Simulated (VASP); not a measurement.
# What goes wrong when the gap of Bi2S2O is computed with a bad input, part 2 of 2

Aim: see how common mistakes in a band-structure run show up, on Bi2S2O. The starting structure is a cell with measured lattice constants from the literature and the atomic positions of a computed structure of the Materials Project. The atoms were first relaxed with LDA in that cell, in a run that isn't shown, and the relaxed structure is the one below.

VASP 6.6.1.

Results so far: reference 0.911 eV; a wide metal-type smearing 0.905 eV.

### Step 4. Bands with too few electronic steps

Level of this step: LDA; plane waves and PAW (Bi_d, S, O) (VASP).

A slip made on purpose: too few electronic steps. Against step 2 the input has NELM = 4.

Contents of INCAR:

```
SYSTEM = Bi2S2O
PREC = Accurate
ENCUT = 460
EDIFF = 1E-06
NELM = 4
ISMEAR = 0
SIGMA = 0.03
LREAL = .FALSE.
ALGO = Normal
GGA = CA
NBANDS = 73
LORBIT = 11
LWAVE = .FALSE.
LCHARG = .FALSE.
KPAR = 8
NCORE = 2
LASPH = .TRUE.
```

Contents of POSCAR:

```
Bi2S2O
1.0
    3.9609000000      0.0000000000      0.0000000000
    0.0000000000      3.9609000000      0.0000000000
    0.0000000000      0.0000000000     13.8024000000
Bi S O
4 4 2
Direct
    0.0000000000      0.5000000000      0.4101039799
    0.5000000000      0.0000000000      0.5898960201
    0.5000000000      0.0000000000      0.1322011462
    0.0000000000      0.5000000000      0.8677988538
    0.5000000000      0.0000000000      0.3141311140
    0.0000000000      0.5000000000      0.6858688860
    0.0000000000      0.5000000000      0.1058288057
    0.5000000000      0.0000000000      0.8941711943
    0.5000000000      0.5000000000      0.5000000000
    0.0000000000      0.0000000000      0.5000000000
```

Contents of KPOINTS:

```
Automatic mesh
0
Gamma
6 6 2
0 0 0
```

Contents of KPOINTS_OPT:

```
Line mode
8
Line-mode
Reciprocal
  0.00000000   0.00000000   0.00000000 GAMMA
  0.00000000   0.50000000   0.00000000 X

  0.00000000   0.50000000   0.00000000 X
  0.50000000   0.50000000   0.00000000 M

  0.50000000   0.50000000   0.00000000 M
  0.00000000   0.00000000   0.00000000 GAMMA

  0.00000000   0.00000000   0.00000000 GAMMA
  0.00000000   0.00000000   0.50000000 Z

  0.00000000   0.00000000   0.50000000 Z
  0.00000000   0.50000000   0.50000000 R

  0.00000000   0.50000000   0.50000000 R
  0.50000000   0.50000000   0.50000000 A

  0.50000000   0.50000000   0.50000000 A
  0.00000000   0.00000000   0.50000000 Z

  0.00000000   0.50000000   0.00000000 X
  0.00000000   0.50000000   0.50000000 R

  0.50000000   0.50000000   0.00000000 M
  0.50000000   0.50000000   0.50000000 A
```

PAW data sets: Bi_d, S and O (LDA family, release 64).

Command:

```console
mpirun -np 16 vasp_std
```

The log of the run:

```text
[... set-up lines as in an earlier step ...]
 entering main loop
       N       E                     dE             d eps       ncg     rms          rms(c)
[... 4 cycles as in an earlier step ...]
 -----------------------------------------------------------------------------
|                                                                             |
|           W    W    AA    RRRRR   N    N  II  N    N   GGGG   !!!           |
|           W    W   A  A   R    R  NN   N  II  NN   N  G    G  !!!           |
|           W    W  A    A  R    R  N N  N  II  N N  N  G       !!!           |
|           W WW W  AAAAAA  RRRRR   N  N N  II  N  N N  G  GGG   !            |
|           WW  WW  A    A  R   R   N   NN  II  N   NN  G    G                |
|           W    W  A    A  R    R  N    N  II  N    N   GGGG   !!!           |
|                                                                             |
|     The electronic self-consistency was not achieved in the given           |
|     number of steps (NELM). The forces and other quantities evaluated       |
|     might not be reliable so examine the results carefully. If you find     |
|     spurious results, we suggest increasing NELM, if you were close to      |
|     convergence or switching to a different ALGO or adjusting the           |
|     density mixing parameters otherwise.                                    |
|                                                                             |
 -----------------------------------------------------------------------------

   1 F= -.60810253E+02 E0= -.60810253E+02  d E =-.636149E-24
 Start KPOINTS_OPT (optional k-point list driver)
k-point batch [1-20\72]
       N       E                     dE             ncg
DAV:   1     0.876598445643E+04   -0.33051E+05     2928
DAV:   2    -0.101879540377E+05   -0.18954E+05     2944
DAV:   3    -0.134361880635E+05   -0.32482E+04     3407
DAV:   4    -0.136433110523E+05   -0.20712E+03     3496
[...]
k-point batch [61-72\72]
       N       E                     dE             ncg
DAV:   1     0.170650716216E+05   -0.29754E+05     1776
DAV:   2     0.574667944836E+04   -0.11318E+05     1768
DAV:   3     0.383971068696E+04   -0.19070E+04     2086
DAV:   4     0.372152551700E+04   -0.11819E+03     2096
```

Run time: 29 s. Hardware: 16 MPI ranks of AMD EPYC 7R43, shared host; peak memory 4.7 GiB.

From OUTCAR (step 4):

```text
  Total       -7.1903551     -7.1903551     -5.6439792      0.0000000      0.0000000      0.0000000
  in kB      -53.2008485    -53.2008485    -41.7593397      0.0000000      0.0000000      0.0000000
  external PRESSURE =     -49.3870122 kB  Pullay stress =       0.0000000 kB

 POSITION                                       TOTAL-FORCE (eV/Angst)
 -----------------------------------------------------------------------------------
      0.00000      1.98045      5.66042         0.000000      0.000000     -0.946954
      1.98045      0.00000      8.14198         0.000000     -0.000000      0.946954
      1.98045      0.00000      1.82469         0.000000      0.000000     -0.776767
      0.00000      1.98045     11.97771         0.000000      0.000000      0.776767
      1.98045      0.00000      4.33576         0.000000     -0.000000      0.856732
      0.00000      1.98045      9.46664        -0.000000      0.000000     -0.856732
      0.00000      1.98045      1.46069         0.000000      0.000000     -0.006975
      1.98045      0.00000     12.34171         0.000000      0.000000      0.006975
      1.98045      1.98045      6.90120         0.000000      0.000000      0.000000
      0.00000      0.00000      6.90120         0.000000     -0.000000      0.000000
 -----------------------------------------------------------------------------------
    total drift:                                0.000000      0.000000     -0.000000

  FREE ENERGIE OF THE ION-ELECTRON SYSTEM (eV)
  ---------------------------------------------------
  free  energy   TOTEN  =       -60.8102531611 eV

  energy  without entropy=      -60.8102531611  energy(sigma->0) =      -60.81025316

[... 2 parts as in an earlier step ...]

[... 1 further part left out ...]
[key lines of the parts left out:]
E-fermi :   5.6096
```

The electronic loop didn't reach EDIFF within its 4 cycles (NELM).

### Step 5. Bands with no empty bands

A slip made on purpose: no empty bands. Against step 2 the input has NBANDS = 48 and no band path (also changed: NELM).

INCAR: that of step 4 with these lines changed.

```diff
@@ -4,3 +4,3 @@
 EDIFF = 1E-06
-NELM = 4
+NELM = 60
 ISMEAR = 0
@@ -10,3 +10,3 @@
 GGA = CA
-NBANDS = 73
+NBANDS = 48
 LORBIT = 11
```

POSCAR is that of step 4.

KPOINTS is that of step 4.

Command:

```console
mpirun -np 16 vasp_std
```

The log of the run:

```text
[... set-up lines as in an earlier step ...]
 entering main loop
       N       E                     dE             d eps       ncg     rms          rms(c)
DAV:   1     0.124142987390E+04    0.12414E+04   -0.44576E+04  1936   0.209E+03
DAV:   2     0.173894241419E+03   -0.10675E+04   -0.10675E+04  1976   0.619E+02
DAV:   3    -0.399081703221E+02   -0.21380E+03   -0.21380E+03  2416   0.255E+02
DAV:   4    -0.599346720601E+02   -0.20027E+02   -0.20027E+02  2216   0.650E+01
[...]
DAV:  17    -0.554310494436E+02   -0.28815E-05   -0.47049E-05  2016   0.238E-02    0.104E-02
DAV:  18    -0.554310482121E+02    0.12315E-05   -0.45625E-06  1656   0.108E-02    0.659E-03
DAV:  19    -0.554310478221E+02    0.38994E-06   -0.35540E-06  1592   0.691E-03
 -----------------------------------------------------------------------------
|                                                                             |
|           W    W    AA    RRRRR   N    N  II  N    N   GGGG   !!!           |
|           W    W   A  A   R    R  NN   N  II  NN   N  G    G  !!!           |
|           W    W  A    A  R    R  N N  N  II  N N  N  G       !!!           |
|           W WW W  AAAAAA  RRRRR   N  N N  II  N  N N  G  GGG   !            |
|           WW  WW  A    A  R   R   N   NN  II  N   NN  G    G                |
|           W    W  A    A  R    R  N    N  II  N    N   GGGG   !!!           |
|                                                                             |
|     Your highest band is occupied at some k-points! Unless you are          |
|     performing a calculation for an insulator or semiconductor, without     |
|     unoccupied bands, you have included TOO FEW BANDS!! Please increase     |
|     the parameter NBANDS in file INCAR to ensure that the highest band      |
|     is unoccupied at all k-points. It is always recommended to include      |
|     a few unoccupied bands to accelerate the convergence of                 |
|     molecular-dynamics runs (even for insulators or semiconductors),        |
|     since the presence of unoccupied bands improves wavefunction            |
|     prediction and helps to suppress 'band-crossings'.                      |
|                                                                             |
 -----------------------------------------------------------------------------

   1 F= -.55431048E+02 E0= -.55431048E+02  d E =-.498079E-13
```

Elapsed: 23 s, on 16 MPI ranks; peak memory 3.5 GiB; 5.8 min of CPU time.

From OUTCAR (step 5):

```text
  Total       -4.5344377     -4.5344377     -2.4745930      0.0000000      0.0000000     -0.0000000
  in kB      -33.5499332    -33.5499332    -18.3093112      0.0000000      0.0000000     -0.0000000
  external PRESSURE =     -28.4697259 kB  Pullay stress =       0.0000000 kB

 POSITION                                       TOTAL-FORCE (eV/Angst)
 -----------------------------------------------------------------------------------
      0.00000      1.98045      5.66042        -0.000000      0.000000     -0.005584
      1.98045      0.00000      8.14198         0.000000     -0.000000      0.005584
      1.98045      0.00000      1.82469        -0.000000     -0.000000      0.013532
      0.00000      1.98045     11.97771        -0.000000     -0.000000     -0.013532
      1.98045      0.00000      4.33576        -0.000000     -0.000000      0.008045
      0.00000      1.98045      9.46664        -0.000000     -0.000000     -0.008045
      0.00000      1.98045      1.46069         0.000000     -0.000000      0.006008
      1.98045      0.00000     12.34171         0.000000      0.000000     -0.006008
      1.98045      1.98045      6.90120        -0.000000      0.000000     -0.000000
      0.00000      0.00000      6.90120        -0.000000     -0.000000     -0.000000
 -----------------------------------------------------------------------------------
    total drift:                                0.000000      0.000000     -0.000000

  FREE ENERGIE OF THE ION-ELECTRON SYSTEM (eV)
  ---------------------------------------------------
  free  energy   TOTEN  =       -55.4310478221 eV

  energy  without entropy=      -55.4310478221  energy(sigma->0) =      -55.43104782

[... 1 part as in an earlier step ...]

[... 2 further parts left out ...]
[key lines of the parts left out:]
E-fermi :   5.7825
```

The run converges, yet it holds no empty band, so no gap can be read from it.

### Step 6. Bands with a hybrid's name typed into the meta-GGA tag

A slip made on purpose: a hybrid's name typed into the meta-GGA tag. Against step 2 the input has METAGGA = HSE06 and no GGA (also changed: NELM).

INCAR: that of step 5 with these lines changed.

```diff
@@ -9,4 +9,3 @@
 ALGO = Normal
-GGA = CA
-NBANDS = 48
+NBANDS = 73
 LORBIT = 11
@@ -17 +16,2 @@
 LASPH = .TRUE.
+METAGGA = HSE06
```

POSCAR is that of step 5.

KPOINTS is that of step 5.

KPOINTS_OPT is that of step 4.

Command:

```console
mpirun -np 16 vasp_std
```

The log of the run:

```text
[banner, memory and clock lines left out]
running   16 mpi-ranks, on    1 nodes
[...]
|                                                                             |
|     EEEEEEE  RRRRRR   RRRRRR   OOOOOOO  RRRRRR      ###     ###     ###     |
|     E        R     R  R     R  O     O  R     R     ###     ###     ###     |
|     E        R     R  R     R  O     O  R     R     ###     ###     ###     |
|     EEEEE    RRRRRR   RRRRRR   O     O  RRRRRR       #       #       #      |
|     E        R   R    R   R    O     O  R   R                               |
|     E        R    R   R    R   O     O  R    R      ###     ###     ###     |
|     EEEEEEE  R     R  R     R  OOOOOOO  R     R     ###     ###     ###     |
|                                                                             |
|     Error: One of the selected functionals does not exist.                  |
|                                                                             |
|       ---->  I REFUSE TO CONTINUE WITH THIS SICK JOB ... BYE!!! <----       |
|                                                                             |

1
1
1
1
1
1
1
1
1
1
1
1
1
1
1
1
```

The job ended after 7.8 s (16 MPI ranks).

VASP stopped with this message: “Error: One of the selected functionals does not exist”.

### Step 7. All runs side by side

```tsv
run	ended	gap (eV)	change (eV)	core minutes
reference	converged	0.911	-	24.0
a wide metal-type smearing	converged	0.905	-0.006	19.2
too few electronic steps	not converged	-	-	7.73
no empty bands	converged	-	-	6.13
a hybrid's name typed into the meta-GGA tag	stopped by VASP	-	-	2.08
```

Core minutes are wall time times ranks of the run shown, on a shared host.

### Step 8. Summary of results

```
reference gap                                        : 0.911 eV
gap with a wide metal-type smearing                  : 0.905 eV
run with too few electronic steps                    : not converged
run with no empty bands                              : converged
run with a hybrid's name typed into the meta-GGA tag : stopped by VASP
```

What this shows: VASP stopped by itself in the run with a hybrid's name typed into the meta-GGA tag. The run with too few electronic steps didn't converge. The run without empty bands converged, and still can't show a gap. Finished, but with signs in the output that stand out against the reference: a wide metal-type smearing, with the gap changed by -0.01 eV (signs: a large entropy term in the energy and forces of up to 0.16 eV/Å). Further runs on this material are not shown.

[Lines on the potential files, build, host, timing and source positions are cut from VASP's logs without a mark.]

[Logs are printed without paths, hosts, clocks, repeated set-up lines and the standing remarks that a program may print on its own settings, such as how far it seeks lower states.]

[Hosts, paths, dates, database ids (printed as entryN), source tags and the programs' standing remarks are cut or masked in the printed files.]
